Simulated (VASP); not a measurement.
# Ba3Na (Pm-3m) in VASP: single point with r2SCAN

Aim: the single point of Ba3Na with r2SCAN.

All numbers are computed with VASP 6.6.1; they aren't measurements. Logs are shortened: lines on timing, memory, paths and dates and some standing lists are left out, and cuts for length are marked.

## 1. The cell of the first run

The structure is cubic, space group Pm-3m (No. 221). The conventional cell has a = 6.233 Å, b = 6.233 Å, c = 6.233 Å, α = 90.00°, β = 90.00°, γ = 90.00°. Na (site symmetry m-3m) has 12 Ba at 4.41 Å within 5.8 Å. Within 5.8 Å of Ba (site symmetry 4/mmm) lie 4 Na at 4.41 Å and 8 Ba at 4.41 Å.

## 2. Single point, r2SCAN

POSCAR reads:

```
Ba3Na
1.0
    6.2325870800      0.0000000000      0.0000000000
    0.0000000000      6.2325870800      0.0000000000
    0.0000000000      0.0000000000      6.2325870800
Na Ba
1 3
Direct
    0.0000000000      0.0000000000      0.0000000000
    0.0000000000      0.5000000000      0.5000000000
    0.5000000000      0.0000000000      0.5000000000
    0.5000000000      0.5000000000      0.0000000000
```

INCAR.step1 reads:

```
  PREC = Accurate
  ENCUT = 520
  ISMEAR = 0
  SIGMA = 0.02
  LREAL = False
  LASPH = True
  NELM = 60
  NBANDS = 26
  GGA = PE
  ALGO = Normal
  EDIFF = 1E-4
  LWAVE = True
  LCHARG = False
```

INCAR.step2 reads:

```
  PREC = Accurate
  ENCUT = 520
  EDIFF = 1E-7
  ISMEAR = 0
  SIGMA = 0.02
  LREAL = False
  LASPH = True
  NELM = 60
  ALGO = Normal
  ISIF = 2
  LWAVE = False
  LCHARG = True
  METAGGA = R2SCAN
  LMIXTAU = True
  LELF = True
  LVHAR = True
  NBANDS = 26
  ISTART = 1
```

KPOINTS reads:

```
regular mesh
0
Gamma
  7 7 7
```

Potentials or basis: VASP PAW PBE potentials, release 64 (Na_pv, Ba_sv).

Launch:

```
> cat potpaw_PBE.64/Na_pv/POTCAR potpaw_PBE.64/Ba_sv/POTCAR > POTCAR
> cp INCAR.step1 INCAR
> mpirun -np 1 vasp_std > vasp.out
> cp INCAR.step2 INCAR
> mpirun -np 1 vasp_std > vasp.out
```

OUTCAR:

```text
PREC = Accurate
   ENCUT = 520
   EDIFF = 1E-7
   ISMEAR = 0
   LREAL = False
   LASPH = True
   NELM = 60
   ISIF = 2
   METAGGA = R2SCAN
   ISTART = 1

 ion  position               nearest neighbor table
   1  0.000  0.000  0.000-
   2  0.000  0.500  0.500-   3 4.41   4 4.41   4 4.41   3 4.41   3 4.41   4 4.41   4 4.41   3 4.41

   3  0.500  0.000  0.500-   2 4.41   4 4.41   4 4.41   2 4.41   4 4.41   4 4.41   2 4.41   2 4.41

   4  0.500  0.500  0.000-   2 4.41   3 4.41   2 4.41   3 4.41   3 4.41   3 4.41   2 4.41   2 4.41

  LATTYP: Found a simple cubic cell.
 ALAT       =     6.2325870800

  Lattice vectors:

 A1 = (   6.2325870800,   0.0000000000,   0.0000000000)
 A2 = (   0.0000000000,   6.2325870800,   0.0000000000)
 A3 = (   0.0000000000,   0.0000000000,   6.2325870800)

Analysis of symmetry for initial positions (statically):
=====================================================================
 Subroutine PRICEL returns:
 Original cell was already a primitive cell.

 Routine SETGRP: Setting up the symmetry group for a
 simple cubic supercell.

 Subroutine GETGRP returns: Found 48 space group operations
 (whereof 48 operations were pure point group operations)
 out of a pool of 48 trial point group operations.

The static configuration has the point symmetry O_h .

Analysis of symmetry for dynamics (positions and initial velocities):
=====================================================================
 Subroutine PRICEL returns:
 Original cell was already a primitive cell.

 Routine SETGRP: Setting up the symmetry group for a
 simple cubic supercell.

 Subroutine GETGRP returns: Found 48 space group operations
 (whereof 48 operations were pure point group operations)
 out of a pool of 48 trial point group operations.

The dynamic configuration has the point symmetry O_h .

 Subroutine INISYM returns: Found 48 space group operations
 (whereof 48 operations are pure point group operations),
 and found     1 'primitive' translations

----------------------------------------------------------------------------------------

                                     Primitive cell

  volume of cell :     242.1057

  direct lattice vectors                    reciprocal lattice vectors
     6.232587080  0.000000000  0.000000000     0.160447016  0.000000000  0.000000000
     0.000000000  6.232587080  0.000000000     0.000000000  0.160447016  0.000000000
     0.000000000  0.000000000  6.232587080     0.000000000  0.000000000  0.160447016

  length of vectors
     6.232587080  6.232587080  6.232587080     0.160447016  0.160447016  0.160447016

  position of ions in fractional coordinates (direct lattice)
     0.000000000  0.000000000  0.000000000
     0.000000000  0.500000000  0.500000000
     0.500000000  0.000000000  0.500000000
     0.500000000  0.500000000  0.000000000

  ion indices of the primitive-cell ions
   primitive index   ion index
                 1           1
                 2           2
                 3           3
                 4           4

----------------------------------------------------------------------------------------

 KPOINTS: regular mesh

Automatic generation of k-mesh.
 Grid dimensions read from file:
 generate k-points for:    7    7    7

 Generating k-lattice:

  Cartesian coordinates                     Fractional coordinates (reciprocal lattice)
     0.022921002  0.000000000  0.000000000     0.142857143  0.000000000  0.000000000
     0.000000000  0.022921002  0.000000000     0.000000000  0.142857143  0.000000000
     0.000000000  0.000000000  0.022921002     0.000000000  0.000000000  0.142857143

  Length of vectors
     0.022921002  0.022921002  0.022921002

  Shift w.r.t. Gamma in fractional coordinates (k-lattice)
     0.000000000  0.000000000  0.000000000

 Subroutine IBZKPT returns following result:
 ===========================================

 Found     20 irreducible k-points:

 Following reciprocal coordinates:
            Coordinates               Weight
  0.000000  0.000000  0.000000      1.000000
  0.142857  0.000000  0.000000      6.000000
  0.285714  0.000000  0.000000      6.000000
  0.428571  0.000000  0.000000      6.000000
  0.142857  0.142857  0.000000     12.000000
  0.285714  0.142857  0.000000     24.000000
[... 12 lines left out ...]
  0.428571  0.428571  0.285714     24.000000
  0.428571  0.428571  0.428571      8.000000
   k-points           NKPTS =     20   k-points in BZ     NKDIM =     20   number of bands    NBANDS=     26
   number of dos      NEDOS =    301   number of ions     NIONS =      4
   total plane-waves  NPLWV = 110592
   dimension x,y,z NGX =    48 NGY =   48 NGZ =   48
   dimension x,y,z NGXF=    96 NGYF=   96 NGZF=   96
   ions per type =               1   3
   NGX,Y,Z   is equivalent  to a cutoff of  12.80, 12.80, 12.80 a.u.
   NGXF,Y,Z  is equivalent  to a cutoff of  25.61, 25.61, 25.61 a.u.
 SYSTEM =  unknown system
   PREC   = accura    normal or accurate (medium, high low for compatibility)
   ISTART =      1    job   : 0-new  1-cont  2-samecut
   ICHARG =      0    charge: 1-file 2-atom 10-const
   ISPIN  =      1    spin polarized calculation?
   LNONCOLLINEAR =      F non collinear calculations
   LSORBIT =      F    spin-orbit coupling
   LASPH  =      T    aspherical Exc in radial PAW
   ENCUT  =  520.0 eV  38.22 Ry    6.18 a.u.  11.59 11.59 11.59*2*pi/ulx,y,z
   NELM   =     60;   NELMIN=  2; NELMDL=  0     # of ELM steps
   EDIFF  = 0.1E-06   stopping-criterion for ELM
   LREAL  =      F    real-space projection
   EDIFFG = 0.1E-05   stopping-criterion for IOM
   NSW    =      0    number of steps for IOM
   IBRION =     -1    ionic relax: 0-MD 1-quasi-New 2-CG
   NFREE  =      0    steps in history (QN), initial steepest desc. (CG)
   ISIF   =      2    stress and relaxation
   ISYM   =      2    0-nonsym 1-usesym 2-fastsym
   POTIM  = 0.5000    time-step for ionic-motion
   TEBEG  =    0.0;   TEEND  =   0.0 temperature during run
   PSTRESS=    0.0 pullay stress
   NELECT =      37.0000    total number of electrons
   NUPDOWN=      -1.0000    fix difference up-down
   EMIN   =  10.00;   EMAX   =-10.00  energy-range for DOS
   EFERMI =   0.00;   METHOD = LEGACY
   ISMEAR =     0;   SIGMA  =   0.02  broadening in eV -4-tet -1-fermi 0-gaus
   EFERMI_NEDOS =   21; number of points for ismear=-14 and -15
   IALGO  =     38    algorithm
   IMIX   =      4    mixing-type and parameters
     AMIX     =   0.40;   BMIX     =  1.00
     AMIX_MAG =   1.60;   BMIX_MAG =  1.00
  volume/ion in A,a.u.               =      60.53       408.45
  Fermi-wavevector in a.u.,A,eV,Ry     =   0.875267  1.654014 10.423311  0.766092
  Thomas-Fermi vector in A             =   1.994914
   LORBIT       =      0    0 simple, 1 ext, 2 COOP (PROOUT), +10 PAW based schemes
   METAGGA = R2SCAN    functional components
   LHFCALC =     F    Hartree Fock is set to
   AEXX    =    0.0000 exact exchange contribution
   IVDW    =     0    specifies the selected vdW correction
   LEPSILON=     F    determine dielectric tensor
   LRPA    =     F    only Hartree local field effects (RPA)
 non-spin polarized calculation
 Gauss-broadening in eV      SIGMA  =   0.02
  energy-cutoff  :      520.00
  volume of cell :      242.11
 maximum number of plane-waves:      6619
 NGX is ok and might be reduce to    48
   NGX = 23   NGY = 23   NGZ = 23

 number of electron      37.0000027 magnetization

 Free energy of the ion-electron system (eV)
  ---------------------------------------------------
  ext. energy  EPLUGINS =         0.00000000
  ---------------------------------------------------
  free energy    TOTEN  =       -82.63258502 eV

  energy without entropy =      -82.63105102  energy(sigma->0) =      -82.63181802

 E-fermi :   1.3653     XC(G=0):  -7.4464

 val. band max:        1.3507311519   @ k =   0.4286   0.2857   0.1429
 cond. band min:       1.3859637390   @ k =   0.2857   0.2857   0.1429
 fundamental gap:      0.0352325871
 Fermi energy:         1.3653487618

 k-point     1 :       0.0000    0.0000    0.0000
  band No.  band energies     occupation
      1     -28.8846      2.00000
      2     -28.8348      2.00000
      3     -28.8348      2.00000
      4     -24.2285      2.00000
      5     -24.2285      2.00000
      6     -24.2285      2.00000
[... 18 lines left out ...]
     25       3.1315      0.00000
     26       4.1042      0.00000

 k-point     2 :       0.1429    0.0000    0.0000
  band No.  band energies     occupation
      1     -28.8824      2.00000
      2     -28.8370      2.00000
      3     -28.8348      2.00000
      4     -24.2285      2.00000
      5     -24.2285      2.00000
      6     -24.2285      2.00000
[... 18 lines left out ...]
     25       3.0533      0.00000
     26       3.9463      0.00000

 k-point     3 :       0.2857    0.0000    0.0000
  band No.  band energies     occupation
      1     -28.8765      2.00000
      2     -28.8429      2.00000
      3     -28.8348      2.00000
      4     -24.2285      2.00000
      5     -24.2285      2.00000
      6     -24.2285      2.00000
[... 18 lines left out ...]
     25       3.0066      0.00000
     26       3.6033      0.00000

 k-point     4 :       0.4286    0.0000    0.0000
  band No.  band energies     occupation
      1     -28.8695      2.00000
      2     -28.8499      2.00000
      3     -28.8347      2.00000
      4     -24.2285      2.00000
      5     -24.2285      2.00000
      6     -24.2285      2.00000
[... 18 lines left out ...]
     25       3.1238      0.00000
     26       3.3196      0.00000
[... 380 lines left out ...]
      1     -28.8591      2.00000
      2     -28.8499      2.00000
      3     -28.8448      2.00000
      4     -24.2285      2.00000
      5     -24.2285      2.00000
      6     -24.2285      2.00000
[... 18 lines left out ...]
     25       2.8725      0.00000
     26       3.6390      0.00000

 k-point    19 :       0.4286    0.4286    0.2857
  band No.  band energies     occupation
      1     -28.8549      2.00000
      2     -28.8504      2.00000
      3     -28.8483      2.00000
      4     -24.2285      2.00000
      5     -24.2285      2.00000
      6     -24.2285      2.00000
[... 18 lines left out ...]
     25       2.9884      0.00000
     26       3.3926      0.00000

 k-point    20 :       0.4286    0.4286    0.4286
  band No.  band energies     occupation
      1     -28.8528      2.00000
      2     -28.8503      2.00000
      3     -28.8503      2.00000
      4     -24.2285      2.00000
      5     -24.2285      2.00000
      6     -24.2285      2.00000
[... 18 lines left out ...]
     25       3.0735      0.00000
     26       3.2013      0.00000

------------------------ aborting loop because EDIFF is reached ----------------------------------------

  FORCE on cell =-STRESS in cart. coord.  units (eV):
  Direction    XX          YY          ZZ          XY          YZ          ZX
  --------------------------------------------------------------------------------------
  -------------------------------------------------------------------------------------
  Total        0.0302793      0.0302793      0.0302793     -0.0000000      0.0000000     -0.0000000
  in kB        0.2003789      0.2003789      0.2003789     -0.0000000      0.0000000     -0.0000000
  external PRESSURE =       0.2003789 kB  Pullay stress =       0.0000000 kB

 VOLUME and BASIS-vectors are now :
 -----------------------------------------------------------------------------
  energy-cutoff  :      520.00
  volume of cell :      242.11
      direct lattice vectors                 reciprocal lattice vectors
     6.232587080  0.000000000  0.000000000     0.160447016  0.000000000  0.000000000
     0.000000000  6.232587080  0.000000000     0.000000000  0.160447016  0.000000000
     0.000000000  0.000000000  6.232587080     0.000000000  0.000000000  0.160447016

 POSITION                                       TOTAL-FORCE (eV/Angst)
 -----------------------------------------------------------------------------------
      0.00000      0.00000      0.00000         0.000000      0.000000      0.000000
      0.00000      3.11629      3.11629         0.000000      0.000000      0.000000
      3.11629      0.00000      3.11629         0.000000      0.000000      0.000000
      3.11629      3.11629      0.00000         0.000000      0.000000      0.000000
 -----------------------------------------------------------------------------------
    total drift:                                0.000000     -0.000000     -0.000000

  FREE ENERGIE OF THE ION-ELECTRON SYSTEM (eV)
  ---------------------------------------------------
  free  energy   TOTEN  =       -82.6325850156 eV

  energy  without entropy=      -82.6310510172  energy(sigma->0) =      -82.63181802
```

Run time: 6.5 min. Hardware: 1 thread of Intel Xeon Platinum 8488C (Sapphire Rapids), shared host; peak memory 0.43 GiB.

What came out:

| Quantity | Value |
| --- | --- |
| Free energy | -82.6326 eV |
| Pressure | 0.0 GPa |
| Band gap on the k mesh | zero (an odd number of electrons rules out a gap without spin polarisation) |

Levels at points of the mesh, in eV from the Fermi level:
```
           k point  band 15  band 16  band 17  band 18  band 19  band 20  band 21  band 22  band 23  band 24
(0.00, 0.00, 0.00)   -14.81    -2.99    -1.18    -0.21    -0.21     0.27     0.27     0.27     1.77     1.77
```

Caveat: the PAW data sets were made with another functional, which shifts forces and pressure a little; spin-orbit coupling is left out, which moves the levels of the heavy elements.
